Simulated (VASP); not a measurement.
# TlNi2S2 (P1) in VASP: single point with PBEsol+D3(BJ)

Aim: the single point of TlNi2S2 with PBEsol+D3(BJ).

Program: VASP 6.6.1. These are calculated values, not measurements. Logs are shortened: lines on timing, memory, paths and dates and some standing lists are left out, and cuts for length are marked.

### 1 The cell of the first run

The typed cell holds 5 atoms: a = 6.651 Å, b = 6.653 Å, c = 6.638 Å, α = 147.88°, β = 147.96°, γ = 46.08°.

### 2 Single point, PBEsol+D3(BJ)

INCAR reads:

```
SYSTEM = TlNi2S2
PREC = Accurate
ENCUT = 520
EDIFF = 1E-7
ISMEAR = 0
SIGMA = 0.1
LREAL = .FALSE.
LASPH = .TRUE.
NELM = 100
ALGO = Normal
ISIF = 2
LWAVE = .FALSE.
LCHARG = .FALSE.
GGA = PS
IVDW = 12
NBANDS = 30
```

KPOINTS reads:

```
regular mesh
0
G
  6 6 8
  0 0 0
```

POSCAR reads:

```
TlNi2S2
1.0
   -1.8365333836      1.7810037626      6.1395037852
    1.8557530515     -1.8905772939      6.1023123648
    1.8212167734      1.8856328570     -6.0981438755
Tl Ni S
1 2 2
Direct
   -0.0118771715      0.0105207424     -0.0024672855
    0.7373963043      0.2607963533      0.4979223527
    0.2393008281      0.7608317592      0.4979787848
    0.3369992347      0.3594982340     -0.0050581193
    0.6395281873      0.6620313002      0.0006524222
```

Potentials or basis: VASP PAW PBE potentials, release 64 (Tl_d, Ni, S).

Run with:

```bash
$ cat potpaw_PBE.64/Tl_d/POTCAR potpaw_PBE.64/Ni/POTCAR potpaw_PBE.64/S/POTCAR > POTCAR
$ mpirun -np 1 vasp_std > vasp.out
```

OUTCAR:

```text
SYSTEM = TlNi2S2
   PREC = Accurate
   ENCUT = 520
   EDIFF = 1E-7
   ISMEAR = 0
   LREAL = .FALSE.
   LASPH = .TRUE.
   NELM = 100
   ISIF = 2
   GGA = PS
   IVDW = 12
 IVDW          = 12

 ion  position               nearest neighbor table
   1  0.988  0.011  0.998-   5 3.16   4 3.16   4 3.18   4 3.18   5 3.18   4 3.18   5 3.19   5 3.19
                             3 3.56   2 3.56   3 3.56   2 3.57   2 3.57   3 3.57   2 3.58   3 3.58
   2  0.737  0.261  0.498-   5 2.21   5 2.21   4 2.21   4 2.21   3 2.59   3 2.59   3 2.60   3 2.61
                             1 3.56   1 3.57   1 3.57   1 3.58
   3  0.239  0.761  0.498-   4 2.21   4 2.21   5 2.21   5 2.21   2 2.59   2 2.59   2 2.60   2 2.61
                             1 3.56   1 3.56   1 3.57   1 3.58
   4  0.337  0.359  0.995-   3 2.21   3 2.21   2 2.21   2 2.21   1 3.16   1 3.18   1 3.18   1 3.18

   5  0.640  0.662  0.001-   2 2.21   2 2.21   3 2.21   3 2.21   1 3.16   1 3.18   1 3.19   1 3.19

  LATTYP: Found a triclinic cell.
 ALAT       =     3.6669018723
 B/A-ratio  =     1.4122514076
 C/A-ratio  =     1.8138447119
 COS(alpha) =     0.0022140713
 COS(beta)  =     0.2793176801
 COS(gamma) =     0.7041777832

  Lattice vectors:

 A1 = (   0.0153166102,  -3.6666366196,  -0.0413599097)
 A2 = (  -3.6616532147,  -3.6616921827,  -0.0455283990)
 A3 = (   1.8365333836,  -1.7810037626,  -6.1395037852)

Analysis of symmetry for initial positions (statically):
=====================================================================
 Subroutine PRICEL returns:
 Original cell was already a primitive cell.

 Routine SETGRP: Setting up the symmetry group for a
 triclinic supercell.

 Subroutine GETGRP returns: Found  1 space group operations
 (whereof  1 operations were pure point group operations)
 out of a pool of  2 trial point group operations.

The static configuration has the point symmetry C_1 .

Analysis of symmetry for dynamics (positions and initial velocities):
=====================================================================
 Subroutine PRICEL returns:
 Original cell was already a primitive cell.

 Routine SETGRP: Setting up the symmetry group for a
 triclinic supercell.

 Subroutine GETGRP returns: Found  1 space group operations
 (whereof  1 operations were pure point group operations)
 out of a pool of  2 trial point group operations.

The dynamic configuration has the point symmetry C_1 .

 Subroutine INISYM returns: Found  1 space group operations
 (whereof  1 operations are pure point group operations),
 and found     1 'primitive' translations

----------------------------------------------------------------------------------------

                                     Primitive cell

  volume of cell :      82.5305

  direct lattice vectors                    reciprocal lattice vectors
    -1.836533384  1.781003763  6.139503785     0.000270102  0.271781763  0.084119454
     1.855753052 -1.890577294  6.102312365     0.271871239  0.000219041  0.081262348
     1.821216773  1.885632857 -6.098143875     0.272329015  0.273844279  0.002023557

  length of vectors
     6.651190570  6.652542228  6.637755685     0.284502165  0.283756212  0.386209628

  position of ions in fractional coordinates (direct lattice)
     0.988122829  0.010520742  0.997532714
     0.737396304  0.260796353  0.497922353
     0.239300828  0.760831759  0.497978785
     0.336999235  0.359498234  0.994941881
     0.639528187  0.662031300  0.000652422

  ion indices of the primitive-cell ions
   primitive index   ion index
                 1           1
                 2           2
                 3           3
                 4           4
                 5           5

----------------------------------------------------------------------------------------

 KPOINTS: regular mesh

Automatic generation of k-mesh.
 Grid dimensions read from file:
 generate k-points for:    6    6    8

 Generating k-lattice:

  Cartesian coordinates                     Fractional coordinates (reciprocal lattice)
     0.000045017  0.045296960  0.014019909     0.166666667 -0.000000000  0.000000000
     0.045311873  0.000036507  0.013543725    -0.000000000  0.166666667  0.000000000
     0.034041127  0.034230535  0.000252945    -0.000000000  0.000000000  0.125000000

  Length of vectors
     0.047417028  0.047292702  0.048276203

  Shift w.r.t. Gamma in fractional coordinates (k-lattice)
     0.000000000  0.000000000  0.000000000

 Subroutine IBZKPT returns following result:
 ===========================================

 Found    148 irreducible k-points:

 Following reciprocal coordinates:
            Coordinates               Weight
  0.000000  0.000000  0.000000      1.000000
  0.166667 -0.000000  0.000000      2.000000
  0.333333 -0.000000  0.000000      2.000000
  0.500000  0.000000  0.000000      1.000000
  0.000000  0.166667 -0.000000      2.000000
  0.166667  0.166667 -0.000000      2.000000
[... 16 lines left out ...]
  0.333333 -0.000000  0.125000      2.000000
  0.500000  0.000000  0.125000      2.000000
 [... further k-points ...]
   k-points           NKPTS =    148   k-points in BZ     NKDIM =    148   number of bands    NBANDS=     30
   number of dos      NEDOS =    301   number of ions     NIONS =      5
   total plane-waves  NPLWV = 125000
   dimension x,y,z NGX =    50 NGY =   50 NGZ =   50
   dimension x,y,z NGXF=   100 NGYF=  100 NGZF=  100
   ions per type =               1   2   2
   NGX,Y,Z   is equivalent  to a cutoff of  12.50, 12.49, 12.52 a.u.
   NGXF,Y,Z  is equivalent  to a cutoff of  24.99, 24.99, 25.05 a.u.
 SYSTEM =  TlNi2S2
   PREC   = accura    normal or accurate (medium, high low for compatibility)
   ISTART =      0    job   : 0-new  1-cont  2-samecut
   ICHARG =      2    charge: 1-file 2-atom 10-const
   ISPIN  =      1    spin polarized calculation?
   LNONCOLLINEAR =      F non collinear calculations
   LSORBIT =      F    spin-orbit coupling
   LASPH  =      T    aspherical Exc in radial PAW
   ENCUT  =  520.0 eV  38.22 Ry    6.18 a.u.  12.37 12.37 12.34*2*pi/ulx,y,z
   NELM   =    100;   NELMIN=  2; NELMDL= -5     # of ELM steps
   EDIFF  = 0.1E-06   stopping-criterion for ELM
   LREAL  =      F    real-space projection
   EDIFFG = 0.1E-05   stopping-criterion for IOM
   NSW    =      0    number of steps for IOM
   IBRION =     -1    ionic relax: 0-MD 1-quasi-New 2-CG
   NFREE  =      0    steps in history (QN), initial steepest desc. (CG)
   ISIF   =      2    stress and relaxation
   ISYM   =      2    0-nonsym 1-usesym 2-fastsym
   POTIM  = 0.5000    time-step for ionic-motion
   TEBEG  =    0.0;   TEEND  =   0.0 temperature during run
   PSTRESS=    0.0 pullay stress
   NELECT =      45.0000    total number of electrons
   NUPDOWN=      -1.0000    fix difference up-down
   EMIN   =  10.00;   EMAX   =-10.00  energy-range for DOS
   EFERMI =   0.00;   METHOD = LEGACY
   ISMEAR =     0;   SIGMA  =   0.10  broadening in eV -4-tet -1-fermi 0-gaus
   EFERMI_NEDOS =   21; number of points for ismear=-14 and -15
   IALGO  =     38    algorithm
   IMIX   =      4    mixing-type and parameters
     AMIX     =   0.40;   BMIX     =  1.00
     AMIX_MAG =   1.60;   BMIX_MAG =  1.00
  volume/ion in A,a.u.               =      16.51       111.39
  Fermi-wavevector in a.u.,A,eV,Ry     =   1.337440  2.527394 24.337350  1.788745
  Thomas-Fermi vector in A             =   2.465988
   LORBIT       =      0    0 simple, 1 ext, 2 COOP (PROOUT), +10 PAW based schemes
   GGA     = PS    functional components
   LHFCALC =     F    Hartree Fock is set to
   AEXX    =    0.0000 exact exchange contribution
   IVDW    =    12    specifies the selected vdW correction
   LEPSILON=     F    determine dielectric tensor
   LRPA    =     F    only Hartree local field effects (RPA)
 non-spin polarized calculation
 Gauss-broadening in eV      SIGMA  =   0.10
  energy-cutoff  :      520.00
  volume of cell :       82.53
 maximum number of plane-waves:      2239
 NGX is ok and might be reduce to    50
   NGX = 25   NGY = 25   NGZ = 25

 number of electron      44.9999999 magnetization

 Free energy of the ion-electron system (eV)
  ---------------------------------------------------
  ext. energy  EPLUGINS =         0.00000000
  ---------------------------------------------------
  free energy    TOTEN  =       -25.51444048 eV

  energy without entropy =      -25.49328996  energy(sigma->0) =      -25.50386522

 E-fermi :   7.7689     XC(G=0): -11.3310

 val. band max:        7.7632919778   @ k =   0.3333   0.5000   0.5000
 cond. band min:       7.7690534549   @ k =   0.3333  -0.1667   0.2500
 fundamental gap:      0.0057614771
 Fermi energy:         7.7689050211

 k-point     1 :       0.0000    0.0000    0.0000
  band No.  band energies     occupation
      1      -7.5513      2.00000
      2      -6.1211      2.00000
      3      -3.6448      2.00000
      4      -3.5360      2.00000
      5      -3.3805      2.00000
      6      -3.3772      2.00000
[... 22 lines left out ...]
     29      13.6426      0.00000
     30      13.6907      0.00000

 k-point     2 :       0.1667   -0.0000    0.0000
  band No.  band energies     occupation
      1      -7.3646      2.00000
      2      -6.1300      2.00000
      3      -3.6031      2.00000
      4      -3.4906      2.00000
      5      -3.3724      2.00000
      6      -3.3705      2.00000
[... 22 lines left out ...]
     29      13.6932      0.00000
     30      14.1551      0.00000

 k-point     3 :       0.3333   -0.0000    0.0000
  band No.  band energies     occupation
      1      -6.8989      2.00000
      2      -6.1918      2.00000
      3      -3.5612      2.00000
      4      -3.3892      2.00000
      5      -3.3860      2.00000
      6      -3.3555      2.00000
[... 22 lines left out ...]
     29      13.9213      0.00000
     30      14.5393      0.00000

 k-point     4 :       0.5000    0.0000    0.0000
  band No.  band energies     occupation
      1      -6.4491      2.00000
      2      -6.4077      2.00000
      3      -3.5476      2.00000
      4      -3.4207      2.00000
      5      -3.3757      2.00000
      6      -3.3474      2.00000
[... 22 lines left out ...]
     29      13.6557      0.00000
     30      14.5290      0.00000

 k-point     5 :       0.0000    0.1667   -0.0000
  band No.  band energies     occupation
      1      -7.3654      2.00000
      2      -6.1310      2.00000
      3      -3.6064      2.00000
      4      -3.4893      2.00000
      5      -3.3719      2.00000
      6      -3.3700      2.00000
[... 22 lines left out ...]
     29      13.6704      0.00000
     30      14.1689      0.00000
[... 526 lines left out ...]
     29      14.2551      0.00000
     30      14.3105      0.00000

 k-point    22 :       0.1667   -0.0000    0.1250
  band No.  band energies     occupation
      1      -6.9583      2.00000
      2      -6.1176      2.00000
      3      -3.5230      2.00000
      4      -3.4188      2.00000
      5      -3.4100      2.00000
      6      -3.3746      2.00000
[... 22 lines left out ...]
     29      14.2874      0.00000
     30      14.4068      0.00000

 k-point    23 :       0.3333   -0.0000    0.1250
  band No.  band energies     occupation
      1      -6.4797      2.00000
      2      -6.2793      2.00000
      3      -3.5023      2.00000
      4      -3.4311      2.00000
      5      -3.3871      2.00000
      6      -3.3719      2.00000
[... 22 lines left out ...]
     29      14.1009      0.00000
     30      14.3411      0.00000

 k-point    24 :       0.5000    0.0000    0.1250
  band No.  band energies     occupation
      1      -6.6827      2.00000
      2      -6.1983      2.00000
      3      -3.5086      2.00000
      4      -3.4234      2.00000
      5      -3.4033      2.00000
      6      -3.3627      2.00000
[... 22 lines left out ...]
     29      13.7703      0.00000
     30      14.5307      0.00000

 [... further k-points ...]

------------------------ aborting loop because EDIFF is reached ----------------------------------------

 Edisp (eV)   -1.76037

 E8    (eV) :    -1.1517

  FORCE on cell =-STRESS in cart. coord.  units (eV):
  Direction    XX          YY          ZZ          XY          YZ          ZX
  --------------------------------------------------------------------------------------
  -------------------------------------------------------------------------------------
  Total       0.06449     0.08545    -0.14776     0.01952    -0.00693    -0.01114
  in kB       1.25186     1.65877    -2.86843     0.37893    -0.13449    -0.21628
  external pressure =        0.01 kB  Pullay stress =        0.00 kB

 VOLUME and BASIS-vectors are now :
 -----------------------------------------------------------------------------
  energy-cutoff  :      520.00
  volume of cell :       82.53
      direct lattice vectors                 reciprocal lattice vectors
    -1.836533384  1.781003763  6.139503785     0.000270102  0.271781763  0.084119454
     1.855753052 -1.890577294  6.102312365     0.271871239  0.000219041  0.081262348
     1.821216773  1.885632857 -6.098143875     0.272329015  0.273844279  0.002023557

 POSITION                                       TOTAL-FORCE (eV/Angst)
 -----------------------------------------------------------------------------------
      0.02153      3.62094      0.04769         0.000817      0.000351      0.001614
      0.03655      1.75915      3.08231         0.001153     -0.006698      0.004496
      1.87936     -0.07321      3.07528        -0.003982      0.001979     -0.003690
      1.86023      1.79663     -1.80452         0.002863      0.004846     -0.004649
      0.05524     -0.11139      7.96233        -0.000851     -0.000479      0.002229
 -----------------------------------------------------------------------------------
    total drift:                                0.000069     -0.000168      0.000173

  FREE ENERGIE OF THE ION-ELECTRON SYSTEM (eV)
  ---------------------------------------------------
  free  energy   TOTEN  =       -27.2748082481 eV

  energy  without entropy=      -27.2536577355  energy(sigma->0) =      -27.26423299
```

Run time: 8 min. Hardware: 1 thread of Intel Xeon 6975P-C (Granite Rapids), shared host; peak memory 0.6 GiB.

Results:

- Free energy: -27.2748 eV
- Pressure: 0.0 GPa
- Largest force: 0.008 eV/Å
- Band gap on the k mesh: zero (an odd number of electrons rules out a gap without spin polarisation)
- Dispersion energy per atom: -0.352 eV

Forces in eV/Å, atoms in the order of the input:
```
Tl   0.001  0.000  0.002
Ni   0.001 -0.007  0.004
Ni  -0.004  0.002 -0.004
S    0.003  0.005 -0.005
S   -0.001  0.000  0.002
```

Stress tensor (GPa, compression positive):
```
 0.13  0.04 -0.02
 0.04  0.17 -0.01
-0.02 -0.01 -0.29
```

Levels at points of the mesh, in eV from the Fermi level:
```
           k point  band 20  band 21  band 22  band 23  band 24  band 25  band 26  band 27
(0.00, 0.00, 0.00)    -1.08    -0.62     0.56     0.57     0.63     2.07     4.50     4.91
(0.50, 0.00, 0.00)    -1.82    -0.41     0.33     0.35     0.58     1.81     4.31     4.91
(0.00, 0.50, 0.00)    -1.82    -0.43     0.32     0.34     0.57     1.84     4.34     4.93
(0.50, 0.50, 0.00)    -1.70    -1.69    -1.55    -0.66    -0.42     1.33     2.46     2.62
(0.00, 0.00, 0.50)    -1.71    -1.69    -1.53    -0.64    -0.45     1.39     2.43     2.61
(0.50, 0.00, 0.50)    -1.82    -0.43     0.32     0.35     0.57     1.82     4.38     4.93
(0.00, 0.50, 0.50)    -1.81    -0.41     0.32     0.35     0.58     1.79     4.35     4.91
(0.50, 0.50, 0.50)    -1.20    -0.62     0.12     0.99     1.01     1.39     4.35     4.49
```

Caveat: the PAW data sets were made with another functional, which shifts forces and pressure a little; spin-orbit coupling is left out, which moves the levels of the heavy elements; the run has no spin polarisation.
